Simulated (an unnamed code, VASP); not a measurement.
**Cross-check of ZnCl2 between VASP and the unnamed code**

One calculation is typed for both programs; each brings its own data sets and cutoff. How far apart do they land?

Program: the unnamed code. Level of theory: plane waves, with VASP 6.6.1 beside it; band structure at LDA. Results are calculated unless marked as measured.

The database entry behind the starting cell has ideal inner coordinates that were not refined, so it need not match the best structure at ambient conditions.

## (1) The starting structure

Symmetry: P4_2/nmc, No. 137, tetragonal system. The conventional cell has a = 3.700 Å, b = 3.700 Å, c = 10.670 Å, α = 90.00°, β = 90.00°, γ = 90.00°. Nearest to Zn lie 4 Cl at 2.26 Å. Nearest to Cl lie 2 Zn at 2.26 Å. Farther neighbours and most contacts between anions are not listed.

## (2) the unnamed code: band structure, LDA

The unnamed code runs on its default PAW (the set named soft_2) files.

The same path points are solved in both programs, so levels can be compared one by one.

Contents of input.yaml:

```yaml
crystal:
  lattice:
    - [3.7, 0.0, 0.0]
    - [0.0, 3.7, 0.0]
    - [0.0, 0.0, 10.67]
  atoms:
    - { symbol: Zn, position: [0.0, 0.0, 0.0] }
    - { symbol: Zn, position: [0.5, 0.5, 0.5] }
    - { symbol: Cl, position: [0.0, 0.5, 0.1223474514] }
    - { symbol: Cl, position: [0.0, 0.5, 0.6223474514] }
    - { symbol: Cl, position: [0.5, 0.0, 0.3776525486] }
    - { symbol: Cl, position: [0.5, 0.0, 0.8776525486] }
hamiltonian:
  xc: lda
  pseudopotentials: { kind: paw }
kpoints:
  mp_grid: { grid: [4, 4, 1] }
  band_path:
    path:
      - [0.0, 0.0, 0.0]
      - [0.0, 0.13636, 0.0]
      - [0.0, 0.31818, 0.0]
      - [0.0, 0.5, 0.0]
      - [0.09091, 0.5, 0.0]
      - [0.27273, 0.5, 0.0]
      - [0.45455, 0.5, 0.0]
      - [0.45455, 0.45455, 0.0]
      - [0.27273, 0.27273, 0.0]
      - [0.09091, 0.09091, 0.0]
      - [0.0, 0.0, 0.0]
      - [0.0, 0.0, 0.18182]
      - [0.0, 0.0, 0.36364]
      - [0.0, 0.0, 0.5]
      - [0.0, 0.13636, 0.5]
      - [0.0, 0.31818, 0.5]
      - [0.0, 0.5, 0.5]
      - [0.09091, 0.5, 0.5]
      - [0.27273, 0.5, 0.5]
      - [0.45455, 0.5, 0.5]
      - [0.45455, 0.45455, 0.5]
      - [0.27273, 0.27273, 0.5]
      - [0.09091, 0.09091, 0.5]
      - [0.0, 0.5, 0.0]
      - [0.0, 0.5, 0.18182]
      - [0.0, 0.5, 0.36364]
      - [0.0, 0.5, 0.5]
      - [0.5, 0.5, 0.13636]
      - [0.5, 0.5, 0.31818]
      - [0.5, 0.5, 0.5]
    npoints: 1
scf:
  occupations: { method: gaussian, width: 0.01 }
  n_extra_bands: 9
output:
  forces: true
  stress: true
  eigenvalues: true
  write_density: true
  write_potential: true
  elf: true
  volumetric_format: npy
```

Command:

```bash
$ dft run input.yaml --threads 4 --pin off --max-ram 9216MiB --backend cpu --events-out ev --progress --plain --runs-dir out
```

Numbers of over 12 decimals in the logs are rounded to 6 here.

The log of the run:

```text
scf.n_extra_bands = 9 over 26 filled bands (N_el = 52.0): the run solves 35 bands
Engine: dft, aarch64-unknown-linux-gnu
Pseudopotentials: kind: paw
Pseudopotential: Zn, paw, valence charge 12, recommended cutoff 420 eV (normal), Zn.paw
Pseudopotential: Cl, paw, valence charge 7, recommended cutoff 420 eV (normal), Cl.paw
Functional definition: SPW92
  exchange = slater_x
  correlation = pw_c
Crystal: 6 atoms, lattice volume = 146.072 Å³
Basis set: ecut = 420 eV, 2859 PW (Γ)
Bands: 35, of which v1, the nominal top of the filled ones, is band 26 counted from 1 (25 counted from 0)
Symmetry: 16 space group operations
Space group: P42/nmc (ITA 137), of the structure as read, at distance tolerance 5.3e-5 Å
k-points: 6 of 16
Non-local potential: Zn, projectors of the file, l = 0: 2, l = 1: 2, l = 2: 3, l = 3: 1
Non-local potential: Cl, projectors of the file, l = 0: 2, l = 1: 2, l = 2: 2
PAW form: soft (Blöchl's): semilocal exchange-correlation on the pseudo side does not see the compensation charge
PAW frozen core: Zn, regenerated for the run's functional, and the local potential with it (the file was generated under x = pbe(κ = 0.804, μ = 0.219515), c = pbe(β = 0.066725))
PAW frozen core: Cl, regenerated for the run's functional, and the local potential with it (the file was generated under x = pbe(κ = 0.804, μ = 0.219515), c = pbe(β = 0.066725))
PAW one-centre angular grid: Zn, 590 points (default); XC on 64 Gauss nodes
PAW one-centre angular grid: Cl, 110 points (default); XC on 64 Gauss nodes
Initial density: superposition of atomic densities (neutral atoms: chi_scale 0, normalization atom), corrected by the library's trained network
Initial wavefunctions: pseudopotential atomic-orbital guess
Functional: x = slater, c = lda
SCF iter   1: F=—  HF=-10675.316888 eV  |F-HF|=—  |Δ(HF+E_count)|=         —  Δρ=6.97e-3  dr2=6.36e-2  ethr=1.77e-3  ⟨swp⟩=6.7  Hψ=979  notcnv=0
preconditioner: auto → Resta (q_TF=auto, 2.297 Å⁻¹)  ε∞=4.1  [insulator: Δε(μ)=3.508 eV  Ē_g=12.598 eV  σ=0.010 eV  W_gap=1.00  n_scr=26 (ndim 8)  ℏωp=22.2 eV  f_vac=0.090  D(μ)=0.00/eV (n_scr^D=0)  ε∞_Penn≈4.1]
SCF iter   2: F=—  HF=-10675.299733 eV  |F-HF|=—  |Δ(HF+E_count)|=   1.72e-2  Δρ=3.16e-3  dr2=1.34e-2  ethr=1.22e-4  ⟨swp⟩=3.0  Hψ=435  notcnv=0  defer=19
SCF iter   3: F=—  HF=-10675.297011 eV  |F-HF|=—  |Δ(HF+E_count)|=   2.72e-3  Δρ=1.78e-3  dr2=2.70e-3  ethr=2.58e-5  ⟨swp⟩=2.0  Hψ=358  notcnv=0  defer=19
SCF iter   4: F=—  HF=-10675.295746 eV  |F-HF|=—  |Δ(HF+E_count)|=   1.26e-3  Δρ=4.43e-4  dr2=2.27e-4  ethr=5.19e-6  ⟨swp⟩=2.0  Hψ=358  notcnv=0  defer=19
SCF iter   5: F=—  HF=-10675.295745 eV  |F-HF|=—  |Δ(HF+E_count)|=   1.16e-6  Δρ=9.32e-5  dr2=1.77e-5  ethr=4.37e-7  ⟨swp⟩=2.7  Hψ=353  notcnv=0  defer=19
SCF iter   6: F=—  HF=-10675.295773 eV  |F-HF|=—  |Δ(HF+E_count)|=   2.80e-5  Δρ=3.28e-5  dr2=1.61e-6  ethr=3.40e-8  ⟨swp⟩=2.5  Hψ=320  notcnv=0  defer=19
SCF iter   7: F=-10675.295774 eV  HF=-10675.295774 eV  |F-HF|=2.33e-8  |Δ(HF+E_count)|=   5.19e-7  Δρ=4.83e-6  dr2=4.57e-8  ethr=1.92e-10  ⟨swp⟩=11.5  Hψ=1678  notcnv=0
SCF 1 converged in 7 iterations: F = -10675.295774 eV  dr2 = 4.57e-8
  greatest PAW one-centre occupation: 0.986 electrons in one spin orbital (limit 2), on the Zn atom at site 1 (counted from 0), in its partial waves of l = 2
NSCF: frozen V_eff on 30 k-points
SCF converged after 7 iterations
Free energy (F): -10675.295774 eV
Harris-Foulkes:  -10675.295774 eV  (|F-HF|=2.33e-8)
Internal energy: -10675.295774 eV  (E = F + TS)
E sigma→0 (E₀):  -10675.295774 eV
Fermi energy:    3.380741 eV
--- Per-component energies (eV) ---
  E_band       = -169.749322
  E_kinetic    = 904.591665
  E_local      = -5595.156720  (includes V_loc(G=0)·N_el)
  E_nonlocal   = 1360.930400
  E_hartree    = 2273.058129
  E_xc         = -690.828419
  E_vxc        = -587.993918  (∫ρ·V_xc dr)
  E_paw        = -6019.017224  (= ΣΔE_a)
  E_vpaw       = -798.240221  (= ΣTr[D̂ρ^β])
  E_aug_tail   = -0.000344  (compensation charges beyond the density's cutoff)
  E_ewald      = -2912.749511
  E_core_change = 3.876250  (= ΣΔE_core)
  E_smearing   = -0.000000  (= −TS)
  E_closure    = -0.000000  (closes the sum)
  Σ components = -10675.295774   (vs F -10675.295774, Δ=0.00e0)
--- Forces (eV/Å), atoms counted from 1 ---
  atom   1  Zn    -0.00000000     0.00000000     0.00000000
  atom   2  Zn     0.00000000     0.00000000    -0.00000000
  atom   3  Cl    -0.00000000     0.00000000    -0.04235854
  atom   4  Cl     0.00000000     0.00000000    -0.04235854
  atom   5  Cl    -0.00000000     0.00000000     0.04235854
  atom   6  Cl     0.00000000     0.00000000     0.04235854
  max |Σ_I F_I| component: 6.94e-18 eV/Å
--- Stress (GPa, compression-positive) ---
       -2.152636       0.000000      -0.000000
        0.000000      -2.152636      -0.000000
       -0.000000      -0.000000      -1.245433
  P = ⅓ Tr σ = -1.8502 GPa (-18.502 kbar)
--- Band table (eV; the first three rows and the last of 6) ---
  k-point 0: bands = [... 22 lower, 1.2957, 1.4946, 1.5826, 1.5826, 5.1789, 6.4566, 7.0382, 7.4932, ... 5 higher]
  k-point 1: bands = [... 22 lower, 1.0564, 1.1075, 1.3270, 1.5291, 6.2797, 6.6914, 8.5302, 8.5970, ... 5 higher]
  k-point 2: bands = [... 22 lower, 1.0295, 1.0295, 1.3880, 1.3880, 6.6547, 6.6547, 9.6810, 9.6810, ... 5 higher]
  k-point 5: bands = [... 22 lower, 0.0158, 0.0158, 0.5006, 0.5006, 7.6484, 7.6484, 7.8638, 7.8638, ... 5 higher]
```

The job ended after 1.7 s (4 threads of Arm Neoverse V1, shared host; peak memory 0.41 GiB).

## (3) VASP: band structure, LDA

The same cell, functional (in two slightly different forms), mesh and smearing now go to VASP, with its own data sets and cutoff.

Lines of VASP's logs that name or quote its potential files are left out.

Contents of INCAR:

```
SYSTEM = ZnCl2
PREC = Accurate
ENCUT = 430
EDIFF = 1E-08
NELM = 100
ISMEAR = 0
SIGMA = 0.01
LREAL = .FALSE.
ALGO = Normal
GGA = CA
NBANDS = 42
LORBIT = 11
LWAVE = .TRUE.
LCHARG = .FALSE.
KPAR = 2
```

Contents of POSCAR:

```
ZnCl2
1.0
    3.7000000000      0.0000000000      0.0000000000
    0.0000000000      3.7000000000      0.0000000000
    0.0000000000      0.0000000000     10.6700000000
Zn Cl
2 4
Direct
    0.0000000000      0.0000000000      0.0000000000
    0.5000000000      0.5000000000      0.5000000000
    0.0000000000      0.5000000000      0.1223474514
    0.0000000000      0.5000000000      0.6223474514
    0.5000000000      0.0000000000      0.3776525486
    0.5000000000      0.0000000000      0.8776525486
```

Contents of KPOINTS:

```
Automatic mesh
0
Gamma
4 4 1
0 0 0
```

Contents of KPOINTS_OPT:

```
Line mode
12
Line-mode
Reciprocal
  0.00000000   0.00000000   0.00000000 GAMMA
  0.00000000   0.50000000   0.00000000 X

  0.00000000   0.50000000   0.00000000 X
  0.50000000   0.50000000   0.00000000 M

  0.50000000   0.50000000   0.00000000 M
  0.00000000   0.00000000   0.00000000 GAMMA

  0.00000000   0.00000000   0.00000000 GAMMA
  0.00000000   0.00000000   0.50000000 Z

  0.00000000   0.00000000   0.50000000 Z
  0.00000000   0.50000000   0.50000000 R

  0.00000000   0.50000000   0.50000000 R
  0.50000000   0.50000000   0.50000000 A

  0.50000000   0.50000000   0.50000000 A
  0.00000000   0.00000000   0.50000000 Z

  0.00000000   0.50000000   0.00000000 X
  0.00000000   0.50000000   0.50000000 R

  0.50000000   0.50000000   0.00000000 M
  0.50000000   0.50000000   0.50000000 A
```

Potentials, in the order of the species: Zn_sv_GW and Cl_GW (LDA family, release 64).

Command:

```bash
$ mpirun -np 8 vasp_std
```

The log of the run:

```text
[banner, memory and clock lines left out]
running    8 mpi-ranks, on    1 nodes
 distrk:  each k-point on    4 cores,    2 groups
 distr:  one band on    1 cores,    4 groups

 POSCAR found type information on POSCAR ZnCl
 POSCAR found :  2 types and       6 ions
|                                                                             |
|           W    W    AA    RRRRR   N    N  II  N    N   GGGG   !!!           |
|           W    W   A  A   R    R  NN   N  II  NN   N  G    G  !!!           |
|           W    W  A    A  R    R  N N  N  II  N N  N  G       !!!           |
|           W WW W  AAAAAA  RRRRR   N  N N  II  N  N N  G  GGG   !            |
|           WW  WW  A    A  R   R   N   NN  II  N   NN  G    G                |
|           W    W  A    A  R    R  N    N  II  N    N   GGGG   !!!           |
|                                                                             |
|     For optimal performance we recommend to set                             |
|       NCORE = 2 up to number-of-cores-per-socket                            |
|     NCORE specifies how many cores store one orbital (NPAR=cpu/NCORE).      |
|     This setting can greatly improve the performance of VASP for DFT.       |
|     The default, NCORE=1 might be grossly inefficient on modern             |
|     multi-core architectures or massively parallel machines. Do your        |
|     Unfortunately you need to use the default for GW and RPA                |
|     calculations (for HF NCORE is supported but not extensively tested      |
|     yet).                                                                   |
|                                                                             |

 LDA part: xc-table for (Slater(with rela. corr.)+CA(PZ))
 , standard interpolation
|                                                                             |
|           W    W    AA    RRRRR   N    N  II  N    N   GGGG   !!!           |
|           W    W   A  A   R    R  NN   N  II  NN   N  G    G  !!!           |
|           W    W  A    A  R    R  N N  N  II  N N  N  G       !!!           |
|           W WW W  AAAAAA  RRRRR   N  N N  II  N  N N  G  GGG   !            |
|           WW  WW  A    A  R   R   N   NN  II  N   NN  G    G                |
|           W    W  A    A  R    R  N    N  II  N    N   GGGG   !!!           |
|                                                                             |
|     The number of bands has been changed from the values supplied in        |
|     The orbitals not found in the WAVECAR file will be initialized with     |
|     random numbers, which is usually adequate. For correlated               |
|     calculations, however, you should redo the groundstate calculation.     |
|     I found NBANDS = 42. Now, NBANDS = 44.                                  |
|                                                                             |

 POSCAR, INCAR and KPOINTS ok, starting setup
 FFT: planning ... GRIDC
 FFT: planning ... GRID_SOFT
 FFT: planning ... GRID
 WAVECAR not read
 entering main loop
       N       E                     dE             d eps       ncg     rms          rms(c)
DAV:   1     0.772188265242E+03    0.77219E+03   -0.35676E+04  1024   0.399E+03
DAV:   2     0.684379213430E+02   -0.70375E+03   -0.68171E+03  1000   0.110E+03
DAV:   3    -0.163178567276E+02   -0.84756E+02   -0.83906E+02  1048   0.389E+02
DAV:   4    -0.201975996384E+02   -0.38797E+01   -0.38598E+01   984   0.578E+01
DAV:   5    -0.203902848862E+02   -0.19269E+00   -0.19255E+00   920   0.201E+01    0.408E+00
DAV:   6    -0.194105814024E+02    0.97970E+00   -0.17893E+00  1008   0.150E+02    0.219E+00
DAV:   7    -0.193327391826E+02    0.77842E-01   -0.13317E+00   848   0.192E+01    0.105E+00
DAV:   8    -0.193183434947E+02    0.14396E-01   -0.53160E-02  1056   0.626E+00    0.555E-01
DAV:   9    -0.193135383281E+02    0.48052E-02   -0.18856E-02   896   0.197E+00    0.971E-02
DAV:  10    -0.193134208077E+02    0.11752E-03   -0.26369E-03  1040   0.165E+00    0.498E-02
DAV:  11    -0.193134383857E+02   -0.17578E-04   -0.24499E-04  1016   0.675E-01    0.836E-03
DAV:  12    -0.193134402563E+02   -0.18706E-05   -0.22087E-05   912   0.376E-02    0.526E-03
DAV:  13    -0.193134409298E+02   -0.67348E-06   -0.36594E-06  1000   0.103E-01    0.311E-03
DAV:  14    -0.193134406253E+02    0.30451E-06   -0.10189E-06   912   0.661E-02    0.954E-04
DAV:  15    -0.193134406149E+02    0.10363E-07   -0.25961E-07   760   0.158E-02    0.268E-04
[...]
DAV:   8    -0.101766951009E+05   -0.69080E-03     1000
DAV:   9    -0.101766951508E+05   -0.49890E-04      960
DAV:  10    -0.101766951586E+05   -0.77463E-05     1024
DAV:  11    -0.101766951594E+05   -0.83668E-06      824
DAV:  12    -0.101766951595E+05   -0.13784E-06      664
DAV:  13    -0.101766951596E+05   -0.17175E-07      600
DAV:  14    -0.101766951596E+05   -0.10696E-08      496
k-point batch [43-48\108]
       N       E                     dE             ncg
DAV:   1    -0.485977884286E+04   -0.55145E+04      984
DAV:   2    -0.957662963085E+04   -0.47169E+04     1016
DAV:   3    -0.101518243253E+05   -0.57519E+03     1056
DAV:   4    -0.101758597462E+05   -0.24035E+02      944
DAV:   5    -0.101771096191E+05   -0.12499E+01      912
DAV:   6    -0.101772368472E+05   -0.12723E+00      952
DAV:   7    -0.101772440536E+05   -0.72064E-02      912
DAV:   8    -0.101772453618E+05   -0.13082E-02      936
DAV:   9    -0.101772454500E+05   -0.88194E-04      912
DAV:  10    -0.101772454625E+05   -0.12506E-04      952
DAV:  11    -0.101772454638E+05   -0.13592E-05      752
DAV:  12    -0.101772454640E+05   -0.16809E-06      688
DAV:  13    -0.101772454640E+05   -0.23892E-07      592
DAV:  14    -0.101772454640E+05   -0.12333E-08      488
[...]
k-point batch [103-108\108]
       N       E                     dE             ncg
DAV:   1    -0.535887537120E+04   -0.19546E+05      932
DAV:   2    -0.973305125514E+04   -0.43742E+04      952
DAV:   3    -0.102608297355E+05   -0.52778E+03     1052
DAV:   4    -0.102826990125E+05   -0.21869E+02      932
DAV:   5    -0.102840242376E+05   -0.13252E+01      920
DAV:   6    -0.102841335229E+05   -0.10929E+00      976
DAV:   7    -0.102841390493E+05   -0.55264E-02      880
DAV:   8    -0.102841404080E+05   -0.13587E-02      976
DAV:   9    -0.102841404835E+05   -0.75445E-04      880
DAV:  10    -0.102841404984E+05   -0.14910E-04      976
DAV:  11    -0.102841404995E+05   -0.11428E-05      720
DAV:  12    -0.102841404998E+05   -0.23438E-06      704
DAV:  13    -0.102841404998E+05   -0.22119E-07      552
DAV:  14    -0.102841404998E+05   -0.18845E-08      432
 writing wavefunctions
```

(Part 1 of 2 ends here.)

[Lines on the potential files, build, host, timing and source positions are cut from VASP's logs without a mark.]

[Logs are printed without paths, hosts, clocks, repeated set-up lines and the standing remarks that a program may print on its own settings, such as how far it seeks lower states.]

[Hosts, paths, dates, database ids (printed as entryN), source tags and the programs' standing remarks are cut or masked in the printed files.]
